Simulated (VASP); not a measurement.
Write the native input for VASP 6.6.1 that does the following.

* Task: single point
* Functional: PBEsol
* Potentials or basis: VASP PAW PBE potentials, release 64 (Na_pv, Pt)
* Cutoff: 520 eV
* k mesh: 21 × 21 × 12
* Occupations: gaussian, width 0.15 eV
* Spin: no spin polarisation
* Dipole correction: no
* Further INCAR settings: ALGO = Fast; EDIFF = 1e-07; NBANDS = 16

The structure of NaPt lies in POSCAR:

```
NaPt
1.0
    2.8509691199      0.0000000000      0.0000000000
   -1.4254845600      2.4690116833      0.0000000000
    0.0000000000      0.0000000000      4.8898320008
Na Pt
1 1
Direct
    0.6666666667      0.3333333333      0.5000000000
    0.3333333333      0.6666666667      0.0000000000
```

The cell comes from a database or a generator and needn't be the stable form of this composition.

The input as run:

INCAR

```
SYSTEM = NaPt
PREC = Accurate
ENCUT = 520
EDIFF = 1E-7
ISMEAR = 0
SIGMA = 0.15
LREAL = .False.
LASPH = .True.
NELM = 100
ALGO = Fast
ISIF = 2
LWAVE = .False.
LCHARG = .False.
GGA = PS
NBANDS = 16
```

KPOINTS

```
regular mesh
0
Gamma
  21 21 12
  0 0 0
```

Potentials or basis: VASP PAW PBE potentials, release 64 (Na_pv, Pt).

Command:

```sh
$ cat potpaw_PBE.64/Na_pv/POTCAR potpaw_PBE.64/Pt/POTCAR > POTCAR
$ mpirun -np 1 vasp_std > vasp.out
```

It gave:

The pressure is -4.9 GPa and the band gap on the k mesh is none (metal or under the smearing width).

Caveat: the PAW data sets were made with another functional, which shifts forces and pressure a little.

Wall time 2.3 min on 1 thread of Intel(R) Xeon(R) Platinum 8488C (Sapphire Rapids), on a shared host, peak memory 0.3 GiB.
